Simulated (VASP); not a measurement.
# H3CF: pressure against volume, fitted and tested on a withheld row

System: H3CF, 12 H, 4 C and 4 F in the cell, space group P2_1/c. From the study “H3CF: structure and properties in VASP”.

Method: r2SCAN; plane waves and PAW (H, C, F) (VASP 6.6.1). Settings shared by all rows: PAW datasets (H, C, F), PAW release PBE 64, 6×3×4 k-mesh, ENCUT 520 eV, ISMEAR 0, SIGMA 0.05 eV. Semilocal functionals usually underestimate gaps. The bonds form molecules, and without a dispersion term the spacing between them, and what depends on it, is unreliable. No search among competing phases was made, and a listed structure need not be the one stable at ambient conditions. All values are for a static lattice at zero temperature.

Each row is one run; the cell is scaled evenly and the fractional positions agree within 0.0002.

Computed values, one withheld:

```csv
volume (Å³/atom),pressure (GPa)
8.3618,5.66
8.5397,3.60
8.7176,?
8.8955,-0.01
9.0734,-1.59
9.2513,-3.03
9.4293,-4.36
```

**Question.** Choose a law, fit it, and give the withheld pressure (volume = 8.7176 Å³/atom).

**Law.** The bulk modulus is B = −dP/d ln V, and it changes with volume, so the pressure is fitted as a parabola in u = ln(V/8.8955). In symbols, P = c0 + c1 u + c2 u², with pressure in GPa.

**Fit.** Least squares on 6 rows gives c0 = -0.0078694, c1 = -82.7996 and c2 = 141.072.

```csv
volume (Å³/atom),u,computed,fit,computed − fit
8.3618,-0.061872,5.66,5.655,0.005
8.5397,-0.04082,3.60,3.607,-0.007
8.8955,0,-0.01,-0.008,-0.002
9.0734,0.019802,-1.59,-1.592,0.002
9.2513,0.039219,-3.03,-3.038,0.008
9.4293,0.058276,-4.36,-4.354,-0.006
```

At V = 8.8955, where u = 0, the slope gives B = −dP/d ln V = 82.8 GPa. The fit crosses zero pressure at u = -9.5e-5, V = 8.895 Å³/atom.

Shape and fractional positions are held, so this modulus can lie above that of a cell free to relax.

**Prediction.** At volume = 8.7176 Å³/atom, u = -0.020202, so the law predicts 1.722 GPa. The computed value is 1.72 GPa, within one unit of its last digit of the prediction. The row lies between fitted rows, so this is an interpolation. The miss is of the size of the rounding of the printed values.

Wall times in the study that this comes from, which may hold more runs than are used here (VASP, SCF, r2SCAN, H3CF, 20 atoms, k-mesh 6×3×4, cutoff 520 eV): 7 runs, 2.3 to 2.5 min each, on 8 MPI ranks of AMD EPYC 7R43 (Zen 3), shared host.

[Lines on the potential files, build, host, timing and source positions are cut from VASP's logs without a mark.]

[Logs are printed without paths, hosts, clocks, repeated set-up lines and the standing remarks that a program may print on its own settings, such as how far it seeks lower states.]

[Hosts, paths, dates, database ids (printed as entryN), source tags and the programs' standing remarks are cut or masked in the printed files.]

[A measured line is paired with the nearest computed mode of its activity, which favours agreement.]

[In band tables of VASP the shares of atoms and orbitals are scaled to a sum of 1 inside the atoms' spheres.]
